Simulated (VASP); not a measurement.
# Driving VASP from ASE on BP, part 2 of 3

Do ASE scripts that read BP from different structure formats give one answer, and do several routes find one equilibrium volume? All runs use LDA. Left out of this account: 1 further run (self-consistent run: a reference on another mesh). The start is a cell from a database of measured crystal structures.

VASP 6.6.1; LDA; plane waves and PAW (B, P).

So far. Step 2 (Self-consistent run (LDA, through ASE)): The pressure is -5.28 GPa and the largest force 0.000 eV/Å, so the cell is not at a minimum at these settings. Step 3 (Self-consistent run (LDA, through ASE), try 2): The energy lies -0.10 meV an atom from the first script, since this cell and mesh sample the zone at other points.

## 4. Full relaxation (LDA, through ASE)

System of this step: BP. The structure is cubic, space group F-43m (No. 216). Conventional cell: a = 4.538 Å, b = 4.538 Å, c = 4.538 Å, α = 90.00°, β = 90.00°, γ = 90.00°. Nearest to B lie 4 P at 1.97 Å. P has 4 B at 1.97 Å nearest. Farther neighbours are not listed.

The start need not lie at this functional's minimum. ISIF = 3 frees volume, shape and positions, and EDIFFG sets the threshold on forces and stress at which the search stops.

Contents of run.py:

```python
import numpy as np
from ase.calculators.vasp import Vasp
from ase.io import read

atoms = read('BP.cif')

calc = Vasp(
    xc='lda',
    pp='LDA',
    prec='Accurate',
    encut=420,
    ediff=1e-06,
    nelm=100,
    ismear=-1,
    sigma=0.05,
    lreal=False,
    algo='Normal',
    nbands=10,
    lorbit=11,
    lwave=False,
    lcharg=False,
    kpar=2,
    ibrion=2,
    nsw=60,
    isif=3,
    ediffg=-0.01,
    pp_version='64',
    setups={'B': '', 'P': ''},
    kpts=(9, 9, 9),
    gamma=True,
    txt='vasp.out',
)
atoms.calc = calc

print("energy (eV):", round(atoms.get_potential_energy(), 6))
print("Fermi level (eV):", round(calc.get_fermi_level(), 4))
print("forces (eV/A):")
print(np.round(atoms.get_forces(), 4))
print("stress (GPa, Voigt, tension positive):", np.round(atoms.get_stress() * 160.21766, 3))
print("cell (A, degrees):", np.round(atoms.cell.cellpar(), 4))
print("volume (A^3):", round(atoms.get_volume(), 4))
print("positions:")
print(np.round(atoms.get_scaled_positions(), 5))
```

Contents of BP.cif:

```cif
data_BP
_cell_length_a 3.20885057
_cell_length_b 3.20885057
_cell_length_c 3.20885057
_cell_angle_alpha 60.00000000
_cell_angle_beta 60.00000000
_cell_angle_gamma 60.00000000
_space_group_name_H-M_alt 'P1'
_space_group_name_Hall 'P 1'
_space_group_IT_number 1
loop_
_space_group_symop_operation_xyz
'x,y,z'
loop_
_atom_site_label
_atom_site_type_symbol
_atom_site_symmetry_multiplicity
_atom_site_Wyckoff_symbol
_atom_site_fract_x
_atom_site_fract_y
_atom_site_fract_z
_atom_site_occupancy
B1 B 1 a 0.0000000000 0.0000000000 0.0000000000 1
P1 P 1 a 0.2500000000 0.2500000000 0.2500000000 1
```

The projector-augmented-wave data sets are B and P (LDA family, release 64).

The run is started by

```
$ export ASE_VASP_COMMAND="mpirun -np 2 vasp_std"
$ python run.py
```

Output:

```text
energy (eV): -14.398523
Fermi level (eV): 8.3534
forces (eV/A):
[[-0. -0. -0.]
 [ 0.  0.  0.]]
stress (GPa, Voigt, tension positive): [ 0.015  0.015  0.015  0.    -0.     0.   ]
cell (A, degrees): [ 3.1749  3.1749  3.1749 60.     60.     60.    ]
volume (A^3): 22.6301
positions:
[[0.   0.   0.  ]
 [0.25 0.25 0.25]]
```

It took 5.6 s on 2 MPI ranks of AMD EPYC 9R45, shared host; peak memory 0.21 GiB.

The INCAR that ASE wrote:

```
ENCUT = 420.000000
SIGMA = 0.050000
EDIFF = 1.00e-06
EDIFFG = -1.00e-02
ALGO = Normal
PREC = Accurate
IBRION = 2
ISIF = 3
ISMEAR = -1
KPAR = 2
LORBIT = 11
NBANDS = 10
NELM = 100
NSW = 60
LCHARG = .FALSE.
LWAVE = .FALSE.
LREAL = .FALSE.
```

The KPOINTS that ASE wrote:

```
KPOINTS created by Atomic Simulation Environment
0
Gamma
9 9 9
0 0 0
```

VASP's own log, vasp.out:

```text
[... set-up lines as in an earlier step ...]
 entering main loop
       N       E                     dE             d eps       ncg     rms          rms(c)
DAV:   1     0.559936843694E+01    0.55994E+01   -0.35789E+03   708   0.604E+02
DAV:   2    -0.146754729153E+02   -0.20275E+02   -0.19180E+02  1002   0.103E+02
DAV:   3    -0.152090719111E+02   -0.53360E+00   -0.53274E+00   862   0.153E+01
DAV:   4    -0.152111896453E+02   -0.21177E-02   -0.21173E-02   852   0.113E+00
DAV:   5    -0.152112013042E+02   -0.11659E-04   -0.11658E-04   874   0.779E-02    0.734E+00
DAV:   6    -0.145108668300E+02    0.70033E+00   -0.16751E+00   772   0.592E+00    0.389E+00
DAV:   7    -0.143988559801E+02    0.11201E+00   -0.25800E-01   896   0.271E+00    0.127E+00
DAV:   8    -0.143860829776E+02    0.12773E-01   -0.34103E-02   820   0.101E+00    0.229E-01
DAV:   9    -0.143861098565E+02   -0.26879E-04   -0.73239E-04   800   0.201E-01    0.150E-01
DAV:  10    -0.143861069296E+02    0.29270E-05   -0.14041E-04   796   0.703E-02    0.330E-02
DAV:  11    -0.143861090891E+02   -0.21595E-05   -0.57671E-06   892   0.133E-02    0.363E-02
DAV:  12    -0.143861086990E+02    0.39015E-06   -0.20166E-06   446   0.641E-03
   1 F= -.14386109E+02 E0= -.14386109E+02  d E =-.143861E+02
 curvature:   0.00 expect dE= 0.000E+00 dE for cont linesearch  0.000E+00
 trial: gam= 0.00000 g(F)=  0.158E-47 g(S)=  0.429E-01 ort = 0.000E+00 (trialstep = 0.100E+01)
 search vector abs. value=  0.429E-01
 bond charge predicted
       N       E                     dE             d eps       ncg     rms          rms(c)
DAV:   1    -0.144215083325E+02   -0.35399E-01   -0.91787E-01   792   0.630E+00    0.121E+00
DAV:   2    -0.143980110873E+02    0.23497E-01   -0.48085E-02   778   0.118E+00    0.673E-01
DAV:   3    -0.143916639507E+02    0.63471E-02   -0.13710E-02   788   0.566E-01    0.176E-01
DAV:   4    -0.143912476284E+02    0.41632E-03   -0.43616E-04   836   0.131E-01    0.146E-01
DAV:   5    -0.143911416889E+02    0.10594E-03   -0.11846E-04   796   0.642E-02    0.663E-02
DAV:   6    -0.143911395000E+02    0.21889E-05   -0.33893E-06   778   0.128E-02    0.780E-03
DAV:   7    -0.143911394828E+02    0.17171E-07   -0.20407E-07   382   0.242E-03
   2 F= -.14391139E+02 E0= -.14391139E+02  d E =-.503078E-02
 trial-energy change:   -0.005031  1 .order   -0.004354   -0.042863    0.034156
 step:   0.5695(harm=  0.5565)  dis= 0.00000  next Energy=   -14.398438 (dE=-0.123E-01)
 bond charge predicted
       N       E                     dE             d eps       ncg     rms          rms(c)
DAV:   1    -0.144041497589E+02   -0.13010E-01   -0.16727E-01   782   0.264E+00    0.507E-01
DAV:   2    -0.143997763385E+02    0.43734E-02   -0.93023E-03   776   0.513E-01    0.283E-01
DAV:   3    -0.143986271040E+02    0.11492E-02   -0.24337E-03   786   0.239E-01    0.631E-02
DAV:   4    -0.143985407499E+02    0.86354E-04   -0.92512E-05   838   0.589E-02    0.546E-02
DAV:   5    -0.143985232571E+02    0.17493E-04   -0.19101E-05   820   0.258E-02    0.274E-02
DAV:   6    -0.143985228153E+02    0.44188E-06   -0.58238E-07   414   0.520E-03
   3 F= -.14398523E+02 E0= -.14398523E+02  d E =-.124141E-01
 curvature:  -0.28 expect dE=-0.939E-07 dE for cont linesearch -0.939E-07
 trial: gam=-0.00280 g(F)=  0.187E-48 g(S)=  0.338E-06 ort = 0.120E-03 (trialstep = 0.914E+00)
 search vector abs. value=  0.103E-09
 reached required accuracy - stopping structural energy minimisation
```

OUTCAR, selected parts (step 4):

```text
  LATTYP: Found a face centered cubic cell.
 ALAT       =     4.5379999957

The static configuration has the point symmetry T_d .

 Found     35 irreducible k-points:

   NELECT =       8.0000    total number of electrons

 E-fermi :   8.3534

 k-point     1 :       0.0000    0.0000    0.0000
  band No.  band energies     occupation
      1      -7.8830      2.00000
      2       7.7910      1.99997
      3       7.7910      1.99997
      4       7.7910      1.99997
      5      11.2204      0.00000
      6      11.2204      0.00000
      7      11.2204      0.00000
      8      15.6507      0.00000
      9      19.2747      0.00000
    ...

 k-point     2 :       0.1111    0.0000   -0.0000
  band No.  band energies     occupation
      1      -7.6551      2.00000
      2       6.2330      2.00000
      3       7.4303      2.00000
      4       7.4303      2.00000
      5      11.7195      0.00000
      6      11.7195      0.00000
      7      11.7323      0.00000
      8      16.2240      0.00000
      9      19.2192      0.00000
    ...

  Total       -0.0021608     -0.0021608     -0.0021608     -0.0000000      0.0000000      0.0000000
  in kB       -0.1529806     -0.1529806     -0.1529806     -0.0000000      0.0000000      0.0000000
  external PRESSURE =      -0.1529806 kB  Pullay stress =       0.0000000 kB

  energy-cutoff  :      420.00
  volume of cell :       22.63
      direct lattice vectors                 reciprocal lattice vectors
     3.174927544 -0.000000000 -0.000000000     0.314967818 -0.181846754 -0.128585073
     1.587463772  2.749567908 -0.000000000     0.000000000  0.363693509 -0.128585073
     1.587463772  0.916522636  2.592317484     0.000000000  0.000000000  0.385755219

 POSITION                                       TOTAL-FORCE (eV/Angst)
 -----------------------------------------------------------------------------------
      0.00000      0.00000      0.00000        -0.000000     -0.000000     -0.000000
      1.58746      0.91652      0.64808         0.000000      0.000000      0.000000
 -----------------------------------------------------------------------------------
    total drift:                                0.000000      0.000000     -0.000000

  FREE ENERGIE OF THE ION-ELECTRON SYSTEM (eV)
  ---------------------------------------------------
  free  energy   TOTEN  =       -14.3985228153 eV

  energy  without entropy=      -14.3985226774  energy(sigma->0) =      -14.39852275

 reached required accuracy - stopping structural energy minimisation

 total charge
# of ion       s       p       d       tot
------------------------------------------
    1        0.668   1.320   0.000   1.988
    2        0.995   1.602   0.000   2.597
--------------------------------------------------
tot          1.663   2.922   0.000   4.585

[... 5 parts as in an earlier step ...]

[... 6 further parts left out ...]
```

The run keeps the 24 symmetry operations of its start, so it cannot find a distortion of lower symmetry.

Relaxation path:

```
step  energy less that of the first step (eV)  largest force (eV/Å)  pressure (GPa)  volume (Å³)
   1                                   0.0000                0.0000           -5.28        23.36
   2                                  -0.0050                0.0000            4.45        22.09
   3                                  -0.0124                0.0000           -0.02        22.63
```

```
conventional cell, symmetrised  before  after  change
                         a (Å)   4.538  4.490  -1.1 %
                         b (Å)   4.538  4.490  -1.1 %
                         c (Å)   4.538  4.490  -1.1 %
              volume (Å³/atom)   11.68  11.32  -3.1 %
```

Final coordinates:

```xyz
2
Lattice="3.1749 0.0000 0.0000 1.5875 2.7496 0.0000 1.5875 0.9165 2.5923" Properties=species:S:1:pos:R:3 pbc="T T T"
B     0.0000    0.0000    0.0000
P     1.5875    0.9165    0.6481
```

Numbers from this step:

| Item | Value |
| --- | --- |
| electrons | 8 |
| bands | 10 |
| irreducible k-points | 35 |
| free energy (TOTEN) | -14.40 eV |
| Fermi energy | 8.353 eV |
| pressure | -0.01530 GPa |
| conduction bottom at k | 0.4444, 0.4444, 0 |
| SCF cycles over all ionic steps | 25 |
| gap on the k-mesh | 1.162 eV |
| least direct gap on the k-mesh | 3.429 eV |

It ends with forces that vanish by symmetry and a pressure of -0.02 GPa.

## 5. Equation of state by an ASE loop (LDA)

An ASE loop scales the volume and fits the energies, which gives the bulk modulus from energies alone.

Contents of run.py:

```python
import numpy as np
from ase.calculators.vasp import Vasp
from ase.io import read
from ase.eos import EquationOfState
from ase.units import GPa

atoms = read('structure.vasp')

calc = Vasp(
    xc='lda',
    pp='LDA',
    prec='Accurate',
    encut=420,
    ediff=1e-06,
    nelm=100,
    ismear=-1,
    sigma=0.05,
    lreal=False,
    algo='Normal',
    nbands=10,
    lorbit=11,
    lwave=False,
    lcharg=False,
    kpar=2,
    isif=2,
    pp_version='64',
    setups={'B': '', 'P': ''},
    kpts=(9, 9, 9),
    gamma=True,
    txt='vasp.out',
)
atoms.calc = calc

cell, volumes, energies = atoms.get_cell(), [], []
for x in [0.94, 0.96, 0.98, 1.0, 1.02, 1.04, 1.06]:
    atoms.set_cell(cell * x ** (1 / 3), scale_atoms=True)
    volumes.append(atoms.get_volume())
    energies.append(atoms.get_potential_energy())
    print(f"{x:.2f}  V = {volumes[-1]:.4f} A^3  E = {energies[-1]:.6f} eV")
v0, e0, b0 = EquationOfState(volumes, energies, eos="birchmurnaghan").fit()
print(f"V0 = {v0:.4f} A^3  E0 = {e0:.6f} eV  B0 = {b0 / GPa:.2f} GPa")
```

Contents of structure.vasp:

```
BP
1.0
    0.0000000000      2.2690000000      2.2690000000
    2.2690000000      0.0000000000      2.2690000000
    2.2690000000      2.2690000000      0.0000000000
B P
1 1
Direct
    0.0000000000      0.0000000000      0.0000000000
    0.2500000000      0.2500000000      0.2500000000
```

Output:

```text
0.94  V = 21.9615 A^3  E = -14.386973 eV
0.96  V = 22.4287 A^3  E = -14.397373 eV
0.98  V = 22.8960 A^3  E = -14.396731 eV
1.00  V = 23.3633 A^3  E = -14.386109 eV
1.02  V = 23.8305 A^3  E = -14.366435 eV
1.04  V = 24.2978 A^3  E = -14.338547 eV
1.06  V = 24.7651 A^3  E = -14.303224 eV
V0 = 22.6323 A^3  E0 = -14.398384 eV  B0 = 175.28 GPa
```

Elapsed: 19 s, on 2 MPI ranks; peak memory 0.2 GiB.

ASE turned this into the INCAR:

```
ENCUT = 420.000000
SIGMA = 0.050000
EDIFF = 1.00e-06
ALGO = Normal
PREC = Accurate
ISIF = 2
ISMEAR = -1
KPAR = 2
LORBIT = 11
NBANDS = 10
NELM = 100
LCHARG = .FALSE.
LWAVE = .FALSE.
LREAL = .FALSE.
```

ASE turned this into the KPOINTS:

```
KPOINTS created by Atomic Simulation Environment
0
Gamma
9 9 9
0 0 0
```

VASP's own log, vasp.out (the last of its runs):

```text
[banner, memory and clock lines left out]
running    2 mpi-ranks, on    1 nodes
 distrk:  each k-point on    1 cores,    2 groups
 distr:  one band on    1 cores,    1 groups

 POSCAR found type information on POSCAR B P
 POSCAR found :  2 types and       2 ions
 LDA part: xc-table for (Slater(with rela. corr.)+CA(PZ))
 , standard interpolation
 POSCAR, INCAR and KPOINTS ok, starting setup
 FFT: planning ... GRIDC
 FFT: planning ... GRID_SOFT
 FFT: planning ... GRID
 WAVECAR not read
 WARNING: random wavefunctions but no delay for mixing, default for NELMDL
 entering main loop
       N       E                     dE             d eps       ncg     rms          rms(c)
DAV:   1     0.533740774406E+01    0.53374E+01   -0.35375E+03   700   0.604E+02
DAV:   2    -0.145769619658E+02   -0.19914E+02   -0.19334E+02  1022   0.998E+01
DAV:   3    -0.149986396753E+02   -0.42168E+00   -0.42093E+00   866   0.138E+01
DAV:   4    -0.150001967431E+02   -0.15571E-02   -0.15568E-02   894   0.926E-01
DAV:   5    -0.150002049924E+02   -0.82493E-05   -0.82490E-05   834   0.607E-02    0.674E+00
DAV:   6    -0.144095074808E+02    0.59070E+00   -0.14865E+00   778   0.539E+00    0.358E+00
DAV:   7    -0.143153953122E+02    0.94112E-01   -0.20045E-01   870   0.240E+00    0.121E+00
DAV:   8    -0.143032037883E+02    0.12192E-01   -0.31179E-02   820   0.947E-01    0.202E-01
DAV:   9    -0.143032224429E+02   -0.18655E-04   -0.73588E-04   800   0.194E-01    0.127E-01
DAV:  10    -0.143032224238E+02    0.19042E-07   -0.14350E-04   798   0.709E-02    0.313E-02
DAV:  11    -0.143032246972E+02   -0.22734E-05   -0.44579E-06   922   0.124E-02    0.323E-02
DAV:  12    -0.143032242290E+02    0.46820E-06   -0.21079E-06   462   0.634E-03
   1 F= -.14303224E+02 E0= -.14303224E+02  d E =-.467396E-07
```

From OUTCAR (step 5):

```text
   ENCUT  =  420.0 eV  30.87 Ry    5.56 a.u.   5.47  5.47  5.47*2*pi/ulx,y,z

   NELECT =       8.0000    total number of electrons

 E-fermi :   7.3465

 k-point     1 :       0.0000    0.0000    0.0000
  band No.  band energies     occupation
      1      -8.1609      2.00000
      2       6.7250      1.99999
      3       6.7250      1.99999
      4       6.7250      1.99999
      5      10.0199      0.00000
      6      10.0199      0.00000
      7      10.0199      0.00000
      8      13.2242      0.00000
      9      17.5882      0.00000
    ...

  Total       -2.0604983     -2.0604983     -2.0604983     -0.0000000     -0.0000000     -0.0000000
  in kB     -133.3040982   -133.3040982   -133.3040982     -0.0000000     -0.0000000     -0.0000000
  external PRESSURE =    -133.3040982 kB  Pullay stress =       0.0000000 kB

 POSITION                                       TOTAL-FORCE (eV/Angst)
 -----------------------------------------------------------------------------------
      0.00000      0.00000      0.00000         0.000000      0.000000      0.000000
      1.15675      1.15675      1.15675        -0.000000     -0.000000     -0.000000
 -----------------------------------------------------------------------------------
    total drift:                                0.000000      0.000000      0.000000

  FREE ENERGIE OF THE ION-ELECTRON SYSTEM (eV)
  ---------------------------------------------------
  free  energy   TOTEN  =       -14.3032242290 eV

  energy  without entropy=      -14.3032241823  energy(sigma->0) =      -14.30322421

[... 4 parts as in an earlier step ...]

[... 12 further parts left out ...]
```

This step gave:

* bulk modulus: 175.3 GPa
* equilibrium volume of the fit: 11.32 Å³/atom

The fitted volume lies +0.01 % from the relaxed one.

(Continued in part 3 of 3.)

[Lines on the potential files, build, host, timing and source positions are cut from VASP's logs without a mark.]

[Logs are printed without paths, hosts, clocks, repeated set-up lines and the standing remarks that a program may print on its own settings, such as how far it seeks lower states.]

[Hosts, paths, dates, database ids (printed as entryN), source tags and the programs' standing remarks are cut or masked in the printed files.]

[A measured line is paired with the nearest computed mode of its activity, which favours agreement.]

[In band tables of VASP the shares of atoms and orbitals are scaled to a sum of 1 inside the atoms' spheres.]
